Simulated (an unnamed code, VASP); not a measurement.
# Y (hcp) in two plane-wave programs

Aim: how closely do two programs agree when they are given the same cell, functional and k mesh? The cell is taken from a series of runs on this material, whose earlier steps may have relaxed, scaled, displaced or heated it; both programs get it as it stands.

Program: the unnamed code. Level of theory: plane waves, with VASP 6.6.1 beside it; B3LYP. Results are calculated unless marked as measured.

## 1. The structure

Symmetry: P6_3/mmc, No. 194, hexagonal system. Conventional cell: a = 3.596 Å, b = 3.596 Å, c = 5.601 Å, α = 90.00°, β = 90.00°, γ = 120.00°. Nearest to Y lie 12 Y at 3.49 to 3.60 Å.

Structure file:

```cif
data_structure
_symmetry_space_group_name_H-M 'P 1'
_symmetry_Int_Tables_number 1
_cell_length_a 3.5964
_cell_length_b 3.5964
_cell_length_c 5.6010
_cell_angle_alpha 90.000
_cell_angle_beta 90.000
_cell_angle_gamma 120.000
_cell_volume 62.74
loop_
_atom_site_label
_atom_site_type_symbol
_atom_site_fract_x
_atom_site_fract_y
_atom_site_fract_z
_atom_site_occupancy
Y1 Y 0.33333 0.66667 0.25000 1
Y2 Y 0.66667 0.33333 0.75000 1
```

## 2. The unnamed code: single point, B3LYP

The unnamed code runs on its PAW soft_1 files.

With cell and atoms fixed, the geometry can't cause a difference; cores, projectors, grids and the points listed under the comparison can.

The input, input.yaml:

```yaml
crystal:
  lattice:
    - [3.5964457754, 0.0, 0.0]
    - [-1.7982228877, 3.1146134048, 0.0]
    - [0.0, 0.0, 5.6009619569]
  atoms:
    - { symbol: "Y", position: [0.3333333333, 0.6666666667, 0.25] }
    - { symbol: "Y", position: [0.6666666667, 0.3333333333, 0.75] }
basis:
  ecutwfc: 420
  xc_grid: 2
hamiltonian:
  xc: b3lyp
  pseudopotentials: { kind: paw, paw: { folder: soft_1 } }
kpoints:
  mp_grid: { grid: [7, 7, 4] }
scf:
  occupations: { method: fermi_dirac, width: 0.05 }
  max_iter: 150
output:
  forces: true
  stress: true
checkpoint:
  write: "../Y.b3lyp.run"
  compress: false
  write_wavefunctions: false
  write_every: 100000
```

The run is started by

```
$ dft run input.yaml --threads 4 --pin off --max-ram 13189MiB --backend cpu --events-out ev --progress --plain --runs-dir out
```

Numbers of over 12 decimals in the logs are rounded to 6 here.

The program printed:

```text
Warning: output.stress: scf.convergence.dr2_threshold = 1e-7 eV (the SCF's general default) is looser than the 2e-10 eV advised for a printed stress (1e-10 eV for each atom of the cell: 2). What an SCF threshold leaves in a stress goes as its square root, and in the free energy as the threshold itself, and one threshold admits the most on a small cell: [figures from the program's tests cut] Set scf.convergence.dr2_threshold to 2e-10 eV or tighter. The threshold is an SCF's pass mark: one that does not reach it within its budget of iterations ends unconverged, or closes short of it on a stop that the run arms, and scf.convergence.dr2_threshold's page says what that costs each kind of run
Warning: output.stress: scf.exx.energy_threshold = 1e-6 eV is looser than the 2e-8 eV advised for a stress under a hybrid functional (1e-8 eV for each atom of the cell: 2). Every SCF of the exchange loop can meet its threshold on dr2 while the loop round them stops early: no threshold on dr2 bounds what that leaves in the stress. Set scf.exx.energy_threshold to 2e-8 eV or tighter. The threshold is the loop's pass mark: a loop that does not reach it within its budget of cycles ends unconverged, and scf.exx.energy_threshold's page has the law
Engine: dft, aarch64-unknown-linux-gnu
Pseudopotentials: kind: paw
Pseudopotential: Y, paw, valence charge 11, recommended cutoff 420 eV (normal), soft_1/Y.paw
Functional definition: B3LYP
  parameter a0 = 0.2
  parameter ax = 0.72
  parameter ac = 0.81
  exchange = (1 - a0 - ax)*slater_x + ax*b88_x + a0*exact_x
  correlation = (1 - ac)*vwn_rpa_c + ac*lyp_c
Crystal: 2 atoms, lattice volume = 62.739 Å³
Basis set: ecut = 420 eV, 1207 PW (Γ), exchange–correlation on 50×50×80 points (8 copies of the dense FFT grid, shifted against one another)
Bands: 15, of which v1, the nominal top of the filled ones, is band 11 counted from 1 (10 counted from 0)
Symmetry: 24 space group operations
Space group: P63/mmc (ITA 194), of the structure as read, at distance tolerance 4.0e-5 Å
k-points: 24 of 196
Non-local potential: Y, projectors of the file, l = 0: 3, l = 1: 2, l = 2: 2, l = 3: 1
PAW form: soft (Blöchl's): semilocal exchange-correlation on the pseudo side does not see the compensation charge
PAW frozen core: Y, regenerated for the run's functional, and the local potential with it (the file was generated under x = pbe(κ = 0.804, μ = 0.219515), c = pbe(β = 0.066725))
PAW one-centre angular grid: Y, 590 points (default); XC on 64 Gauss nodes
Initial density: superposition of atomic densities (chi_scale 0.1, normalization cell)
Initial wavefunctions: pseudopotential atomic-orbital guess
Functional: x = 0.1 slater + 0.9 b88, c = 0.19 vwn_rpa + 0.81 lyp, warm-up for x = 0.08 slater + 0.72 b88 + 0.2 exact, c = 0.19 vwn_rpa + 0.81 lyp
iter 1 solved again at ethr=3.96e-4 eV; its pass at ethr=1.00e-1 eV (dr2=8.71e-2 eV) is discarded
SCF iter   1: F=—  HF=-7715.998020 eV  |F-HF|=—  |Δ(HF+E_count)|=         —  Δρ=1.02e-2  dr2=9.62e-2  ethr=3.96e-4  ⟨swp⟩=3.8  Hψ=1986  notcnv=0
preconditioner: auto → Kerker (q_TF=auto, 2.291 Å⁻¹)  [metal: Δε(μ)=0.039 eV  Ē_g=2.580 eV  σ=0.050 eV  W_gap=0.19  n_scr=10 (ndim 8)  ℏωp=11.5 eV  f_vac=0.000  D(μ)=3.88/eV (n_scr^D=34)]
SCF iter   2: F=—  HF=-7715.992998 eV  |F-HF|=—  |Δ(HF+E_count)|=   5.02e-3  Δρ=7.01e-3  dr2=4.64e-2  ethr=3.96e-4  ⟨swp⟩=2.0  Hψ=721  notcnv=0
iter 3 solved again at ethr=5.00e-6 eV; its pass at ethr=2.11e-4 eV (dr2=1.10e-3 eV) is discarded
SCF iter   3: F=—  HF=-7715.995561 eV  |F-HF|=—  |Δ(HF+E_count)|=   2.56e-3  Δρ=1.58e-3  dr2=1.16e-3  ethr=5.00e-6  ⟨swp⟩=3.0  Hψ=1730  notcnv=0
SCF iter   4: F=—  HF=-7715.995932 eV  |F-HF|=—  |Δ(HF+E_count)|=   3.71e-4  Δρ=6.84e-4  dr2=3.68e-4  ethr=5.00e-6  ⟨swp⟩=3.1  Hψ=907  notcnv=0
SCF iter   5: F=—  HF=-7715.995953 eV  |F-HF|=—  |Δ(HF+E_count)|=   2.10e-5  Δρ=1.12e-4  dr2=6.71e-6  ethr=1.67e-6  ⟨swp⟩=3.0  Hψ=862  notcnv=0
SCF iter   6: F=—  HF=-7715.995964 eV  |F-HF|=—  |Δ(HF+E_count)|=   1.15e-5  Δρ=3.29e-5  dr2=8.36e-7  ethr=3.05e-8  ⟨swp⟩=4.2  Hψ=802  notcnv=0
SCF iter   7: F=—  HF=-7715.995965 eV  |F-HF|=—  |Δ(HF+E_count)|=   3.17e-7  Δρ=5.04e-6  dr2=1.02e-8  ethr=3.80e-9  ⟨swp⟩=3.5  Hψ=870  notcnv=0
SCF iter   8: F=-7715.995965 eV  HF=-7715.995965 eV  |F-HF|=8.02e-10  |Δ(HF+E_count)|=   1.83e-8  Δρ=1.19e-6  dr2=7.15e-10  ethr=4.65e-11  ⟨swp⟩=4.7  Hψ=954  notcnv=0
SCF 1 converged in 8 iterations: F = -7715.995965 eV  dr2 = 7.15e-10
  greatest PAW one-centre occupation: 0.993 electrons in one spin orbital (limit 2), on the Y atom at site 1 (counted from 0), in its partial waves of l = 0
Initial density: handed on by an earlier stage of this run
Initial wavefunctions: those handed on with the density
Functional: x = 0.08 slater + 0.72 b88 + 0.2 exact, c = 0.19 vwn_rpa + 0.81 lyp
Frozen-core exchange: fock
[...]
preconditioner: auto → none  [insulator: Δε(μ)=0.208 eV  Ē_g=3.566 eV  σ=0.050 eV  W_gap=0.76  n_scr=10 (ndim 8)  ℏωp=11.5 eV  f_vac=0.000  D(μ)=1.21/eV (n_scr^D=2)]
[...]
SCF 2 converged in 6 iterations: F = -7720.161385 eV  dr2 = 2.42e-9
  greatest PAW one-centre occupation: 0.995 electrons in one spin orbital (limit 2), on the Y atom at site 1 (counted from 0), in its partial waves of l = 0
hybrid outer 1: dexx = +2.175e-2 eV, tail = 1.53e-2 eV
Frozen-core exchange: fock
[...]
preconditioner: auto → none  [insulator: Δε(μ)=0.333 eV  Ē_g=3.581 eV  σ=0.050 eV  W_gap=0.86  n_scr=10 (ndim 8)  ℏωp=11.5 eV  f_vac=0.000  D(μ)=0.77/eV (n_scr^D=2)]
[...]
SCF 3 stopped early in 3 iterations: F = -7720.189532 eV  dr2 = 6.65e-5
hybrid outer 2: dexx = +2.008e-3 eV, tail = 8.49e-4 eV, Δε = 2.57e-1 eV (about 3.02e-2 eV left of the loop's levels)
Frozen-core exchange: fock
[...]
preconditioner: auto → none  [insulator: Δε(μ)=0.342 eV  Ē_g=3.586 eV  σ=0.050 eV  W_gap=0.84  n_scr=10 (ndim 8)  ℏωp=11.5 eV  f_vac=0.000  D(μ)=0.73/eV (n_scr^D=2)]
SCF iter   2: F=—  HF=-7720.189583 eV  |F-HF|=—  |Δ(HF+E_count)|=   2.64e-7  Δρ=3.25e-5  dr2=7.07e-6  ethr=2.09e-8  ⟨swp⟩=3.7  Hψ=736  notcnv=0
SCF iter   3: F=—  HF=-7720.189672 eV  |F-HF|=—  |Δ(HF+E_count)|=   8.87e-5  Δρ=2.54e-5  dr2=8.50e-7  ethr=1.99e-9  ⟨swp⟩=4.4  Hψ=1041  notcnv=0
SCF iter   4: F=—  HF=-7720.189672 eV  |F-HF|=—  |Δ(HF+E_count)|=   4.87e-8  Δρ=4.87e-6  dr2=5.24e-7  ethr=1.46e-9  ⟨swp⟩=2.7  Hψ=674  notcnv=0
SCF iter   5: F=—  HF=-7720.189673 eV  |F-HF|=—  |Δ(HF+E_count)|=   1.91e-6  Δρ=8.09e-6  dr2=1.07e-7  ethr=2.75e-11  ⟨swp⟩=5.0  Hψ=1279  notcnv=0  defer=1
SCF iter   6: F=—  HF=-7720.189673 eV  |F-HF|=—  |Δ(HF+E_count)|=   5.88e-9  Δρ=1.22e-6  dr2=7.12e-8  ethr=2.75e-11  ⟨swp⟩=3.0  Hψ=713  notcnv=0
Mixer restart at iter 6: flushing history
SCF iter   7: F=—  HF=-7720.189674 eV  |F-HF|=—  |Δ(HF+E_count)|=   2.33e-7  Δρ=2.88e-6  dr2=1.62e-8  ethr=2.99e-12  ⟨swp⟩=4.9  Hψ=1121  notcnv=0
SCF iter   8: F=-7720.189674 eV  HF=-7720.189674 eV  |F-HF|=1.93e-10  |Δ(HF+E_count)|=   3.29e-8  Δρ=1.30e-6  dr2=2.63e-9  ethr=2.99e-12  ⟨swp⟩=4.2  Hψ=948  notcnv=0
SCF 4 converged in 8 iterations: F = -7720.189674 eV  dr2 = 2.63e-9
  Residual-converged pass: ⟨swp⟩=2.0  Hψ=522  notcnv=0  max |occ|·‖R‖ = 2.4e-6 eV (tolerance 2.4e-6 eV)  dr2=2.63e-9  dr2_onsite=9.48e-12  max |Δocc| = 4.1e-13
hybrid outer 3: dexx = +2.370e-5 eV, tail = 6.09e-6 eV, Δε = 1.01e-2 eV (about 1.15e-4 eV left of the loop's levels)
Frozen-core exchange: fock
SCF iter   1: F=—  HF=-7720.189674 eV  |F-HF|=—  |Δ(HF+E_count)|=         —  Δρ=1.67e-6  dr2=1.68e-9  ethr=6.06e-10  ⟨swp⟩=4.9  Hψ=892  notcnv=0
preconditioner: auto → none  [insulator: Δε(μ)=0.341 eV  Ē_g=3.586 eV  σ=0.050 eV  W_gap=0.84  n_scr=10 (ndim 8)  ℏωp=11.5 eV  f_vac=0.000  D(μ)=0.73/eV (n_scr^D=2)]
SCF iter   2: F=-7720.189674 eV  HF=-7720.189674 eV  |F-HF|=8.37e-11  |Δ(HF+E_count)|=  1.95e-10  Δρ=8.84e-7  dr2=4.25e-10  ethr=7.04e-12  ⟨swp⟩=3.2  Hψ=682  notcnv=0
SCF 5 converged in 2 iterations: F = -7720.189674 eV  dr2 = 4.25e-10
  Residual-converged pass: ⟨swp⟩=2.5  Hψ=630  notcnv=0  max |occ|·‖R‖ = 2.4e-6 eV (tolerance 2.4e-6 eV)  dr2=4.31e-10  dr2_onsite=4.13e-12  max |Δocc| = 1.7e-13
hybrid outer 4: dexx = +5.644e-10 eV, tail = 8.58e-10 eV, Δε = 2.94e-5 eV (about 1.75e-5 eV left of the loop's levels), ΔF = 2.31e-17 eV/Å (tail 2.43e-4)
hybrid SCF converged: 4 outer / 19 inner (+8 warm-up), last move |dexx| = 5.64e-10 eV, tail = 8.58e-10 eV
Stability not checked: this state was not tested for a lower state beside it, because the functional holds exact exchange (a hybrid, or Hartree-Fock), whose exchange loop this test does not read (fock_operator; see scf.lower_state_search)
Free energy (F): -7720.189674 eV
Frozen-core exchange: fock
Harris-Foulkes:  -7720.189674 eV  (|F-HF|=8.37e-11)
Internal energy: -7720.183047 eV  (E = F + TS)
E sigma→0 (E₀):  -7720.186360 eV
Entropy (-TS):   -0.006627 eV (-3.314 meV/atom)
Fermi energy:    10.283180 eV
--- Per-component energies (eV) ---
  E_band       = -262.783966
  E_kinetic    = 631.818546
  E_local      = -1170.346208  (includes V_loc(G=0)·N_el)
  E_nonlocal   = 55.152220
  E_hartree    = 370.185691
  E_xc         = -290.824460
  E_vxc        = -332.805935  (∫ρ·V_xc dr)
  E_exx        = -49.417432  (= α·E_x^exact, valence–valence)
  E_paw        = -5671.255597  (= ΣΔE_a)
  E_vpaw       = -88.139309  (= ΣTr[D̂ρ^β])
  E_aug_tail   = 0.000047  (compensation charges beyond the density's cutoff)
  E_ewald      = -1595.085805
  E_core_change = -0.410047  (= ΣΔE_core)
  E_smearing   = -0.006627  (= −TS)
  E_closure    = -0.000001  (closes the sum)
  Σ components = -7720.189674   (vs F -7720.189674, Δ=0.00e0)
--- Forces (eV/Å), atoms counted from 1 ---
  atom   1  Y     -0.00000000    -0.00000000     0.00000000
  atom   2  Y      0.00000000     0.00000000     0.00000000
  max |Σ_I F_I| component: 9.25e-18 eV/Å
--- Stress (GPa, compression-positive) ---
        4.262110      -0.000000       0.000000
       -0.000000       4.262110       0.000000
        0.000000       0.000000       3.094921
  P = ⅓ Tr σ = 3.8730 GPa (38.730 kbar)
--- Band table (eV; the first three rows and the last of 24) ---
  k-point 0: bands = [... 7 lower, -14.0093, 4.4888, 7.7950, 11.5720, 12.6663, 12.6663]
  k-point 1: bands = [... 7 lower, -14.0822, 4.9690, 7.4290, 11.3312, 12.5031, 12.5031]
  k-point 2: bands = [... 7 lower, -14.1209, 6.2001, 6.2001, 11.7341, 11.7341, 12.5742]
  k-point 23: bands = [... 7 lower, -14.1402, 9.0256, 9.0256, 10.4824, 10.4824, 10.9601]
  guard bands above this table: 2 of the run's 15 bands. The solve was not asked for them (output.publish_guard_bands: true or output.eigenvalues: true publishes all)
```

Run time: 18 s. Hardware: 4 threads of Arm Neoverse V1, shared host; peak memory 1.4 GiB.

The run ends at a pressure of 3.87 GPa.

[end of part 1 of 2]

[Lines on the potential files, build, host, timing and source positions are cut from VASP's logs without a mark.]

[Logs are printed without paths, hosts, clocks, repeated set-up lines and the standing remarks that a program may print on its own settings, such as how far it seeks lower states.]

[Hosts, paths, dates, database ids (printed as entryN), source tags and the programs' standing remarks are cut or masked in the printed files.]

[VASP runs that did not converge can be left out without a line of their own.]
